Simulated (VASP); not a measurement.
# TaP: input slips in a phonon run and what they do, part 3 of 3

Some phonon runs on TaP get a fault in the input on purpose. Which of them show, and how? The starting structure is a computed structure from the Materials Project.

VASP 6.6.1.

Results so far: reference B1 (2) 413.8 cm⁻¹; finite displacements, else as the reference B1 (2) 413.7 cm⁻¹; one-sided displacements B1 (2) 412.0 cm⁻¹; a loose electronic threshold B1 (2) 412.1 cm⁻¹.

## (6) Modes with low precision and real-space projectors

Level of this step: LDA; plane waves and PAW (Ta_pv, P) (VASP).

A slip made on purpose: low precision and real-space projectors. Against step 2 the input has PREC = Low, LREAL = Auto, IBRION = 6, NFREE = 2 and POTIM = 0.015 (also changed: NELM and NSW).

The input, INCAR:

```
SYSTEM = TaP
PREC = Low
ENCUT = 450
EDIFF = 1E-08
NELM = 60
ISMEAR = 0
SIGMA = 0.05
LREAL = Auto
ALGO = Normal
GGA = CA
NBANDS = 22
LASPH = .TRUE.
LORBIT = 11
LWAVE = .FALSE.
LCHARG = .FALSE.
KPAR = 8
IBRION = 6
NFREE = 2
POTIM = 0.015
NSW = 1
ISIF = 2
```

The input, POSCAR:

```
TaP
1.0
    0.0000000000     -3.2932204812      0.0000000000
   -3.2932204812      0.0000000000      0.0000000000
    1.6466102406     -1.6466102406     -5.6149831095
Ta P
2 2
Direct
    0.7493673938      0.2506326062      0.5012652124
    0.4993673938      0.0006326062      0.0012652124
    0.1666345962      0.8333654038      0.6667308076
    0.9166345962      0.5833654038      0.1667308076
```

The input, KPOINTS:

```
Automatic mesh
0
Gamma
10 10 10
0 0 0
```

Potentials, in the order of the species: Ta_pv and P (LDA family, release 64).

Run with:

```sh
$ mpirun -np 8 vasp_std
```

The program printed:

```text
[banner, memory and clock lines left out]
running    8 mpi-ranks, on    1 nodes
[...]
[... a notice as in an earlier step ...]

|                                                                             |
|               ----> ADVICE to this user running VASP <----                  |
|                                                                             |
|     You have a (more or less) 'small supercell' and for smaller cells       |
|     it is recommended to use the reciprocal-space projection scheme!        |
|     The real-space optimization is not efficient for small cells and it     |
|     is also less accurate ...                                               |
|     Therefore, set LREAL=.FALSE. in the INCAR file.                         |
|                                                                             |

 LDA part: xc-table for (Slater(with rela. corr.)+CA(PZ))
 , standard interpolation
 POSCAR, INCAR and KPOINTS ok, starting setup
[...]
entering main loop
[...]
DAV:   4    -0.439064110889E+02   -0.15929E+00   -0.15871E+00  5510   0.811E+00
[...]
DAV:  19    -0.418832993710E+02    0.28620E-07   -0.15156E-11  2910   0.276E-05    0.558E-05
DAV:  20    -0.418832993078E+02    0.63208E-07   -0.29071E-12  2772   0.147E-05    0.557E-05
DAV:  21    -0.418832993046E+02    0.31778E-08   -0.24316E-13  2604   0.821E-06
   1 F= -.41883299E+02 E0= -.41882938E+02  d E =-.723094E-03
[... from here on, the cycles between the ionic steps are left out ...]
   2 F= -.41881400E+02 E0= -.41881037E+02  d E =-.725520E-03
   3 F= -.41881652E+02 E0= -.41881289E+02  d E =-.725400E-03
   4 F= -.41882270E+02 E0= -.41881942E+02  d E =-.656819E-03
   5 F= -.41882079E+02 E0= -.41881751E+02  d E =-.656354E-03
   6 F= -.41881223E+02 E0= -.41880856E+02  d E =-.733364E-03
   7 F= -.41881103E+02 E0= -.41880736E+02  d E =-.734007E-03
   8 F= -.41879436E+02 E0= -.41879077E+02  d E =-.718850E-03
   9 F= -.41882845E+02 E0= -.41882485E+02  d E =-.719143E-03
  10 F= -.41882140E+02 E0= -.41881806E+02  d E =-.667913E-03
  11 F= -.41879124E+02 E0= -.41878790E+02  d E =-.667960E-03
  12 F= -.41876089E+02 E0= -.41875723E+02  d E =-.731327E-03
  13 F= -.41885352E+02 E0= -.41884992E+02  d E =-.720843E-03
 Finite differences progress:
  Degree of freedom:   6/  6
  Displacement:        2/  2
  Total:              12/ 12
```

Run time: 4.4 min. Hardware: 8 MPI ranks of Intel Xeon Platinum 8375C at 2.90GHz (Ice Lake), shared host; peak memory 3.3 GiB.

From OUTCAR (step 6):

```text
  Total        0.1660523      0.2841346     -0.2738254      0.0000000      0.0000000      0.0000000
  in kB        4.3688327      7.4755744     -7.2043413      0.0000000      0.0000000      0.0000000
  external PRESSURE =       1.5466886 kB  Pullay stress =       0.0000000 kB

 POSITION                                       TOTAL-FORCE (eV/Angst)
 -----------------------------------------------------------------------------------
      0.00000     -3.29322     -2.81460        -0.000000      0.000000     -0.025118
      0.00000     -1.64661     -0.00710         0.000000     -0.000000     -0.072792
     -1.64661     -1.64661     -3.75868        -0.000000      0.000000      0.167957
     -1.64661     -3.29322     -0.93619        -0.000000      0.000000     -0.070047
 -----------------------------------------------------------------------------------
    total drift:                               -0.000010     -0.000003     -0.207660

  FREE ENERGIE OF THE ION-ELECTRON SYSTEM (eV)
  ---------------------------------------------------
  free  energy   TOTEN  =       -41.8853521814 eV

  energy  without entropy=      -41.8846313381  energy(sigma->0) =      -41.88499176

[... 2 parts as in an earlier step ...]

[... 1 further part left out ...]
[key lines of the parts left out:]
E-fermi :   8.0774
```

Three frequencies should lie near zero, those of the translations, and here fewer than three do (the smallest in size are -10.3, -29.0 and -29.0 cm⁻¹), so no mode of this run is used. As printed, the frequencies run from -29.0 to 478.7 cm⁻¹, imaginary ones as negative numbers.

## (7) The runs compared

```
                                        run                 ended  B1 (2)     A1  E (3)  E (2)  B1 (1)  E (1)                method  core minutes
                                  reference             converged   413.8  375.5  369.0  335.5   189.9  143.7   perturbation theory          44.4
finite displacements, else as the reference             converged   413.7  375.5  369.1  335.4   189.7  143.7  finite displacements          45.6
                    one-sided displacements             converged   412.0  373.8  369.2  335.4   190.4  143.7  finite displacements          16.9
               a loose electronic threshold             converged   412.1  372.5  367.9  333.5   189.8  143.8  finite displacements          16.9
    low precision and real-space projectors  finished, not usable       -      -      -      -       -      -  finite displacements          34.8
```

Modes are in cm⁻¹, degenerate ones as one, matched between runs by symmetry and order. A number in brackets counts the listed modes of one symmetry from the lowest. The symmetry labels come from an automatic analysis and can be wrong where levels nearly coincide. Core minutes are wall time times ranks of the run shown, on a shared host.

## (8) Summary of results

| Quantity | Value |
| --- | --- |
| B1 (2), reference | 413.8 cm⁻¹ |
| E (1), reference | 143.7 cm⁻¹ |
| B1 (2), finite displacements, else as the reference | 413.7 cm⁻¹ |
| E (1), finite displacements, else as the reference | 143.7 cm⁻¹ |
| B1 (2), one-sided displacements | 412.0 cm⁻¹ |
| E (1), one-sided displacements | 143.7 cm⁻¹ |
| B1 (2), a loose electronic threshold | 412.1 cm⁻¹ |
| E (1), a loose electronic threshold | 143.8 cm⁻¹ |
| run with low precision and real-space projectors | finished, not usable |

Finished, but so rough that the translations don't all come out near zero: low precision and real-space projectors. Finished, but with signs in the output that stand out against the reference: one-sided displacements, with modes off by up to -1.7 cm⁻¹, in B1 (2) (signs: a translation at -2 cm⁻¹ instead of zero); a loose electronic threshold, with modes off by up to -3.0 cm⁻¹, in A1 (signs: a pressure of -0.2 GPa on the undisplaced cell). Runs with finite displacements are held against the sound run of that kind. Further runs on this material are not shown.

[Lines on the potential files, build, host, timing and source positions are cut from VASP's logs without a mark.]

[Logs are printed without paths, hosts, clocks, repeated set-up lines and the standing remarks that a program may print on its own settings, such as how far it seeks lower states.]

[Hosts, paths, dates, database ids (printed as entryN), source tags and the programs' standing remarks are cut or masked in the printed files.]
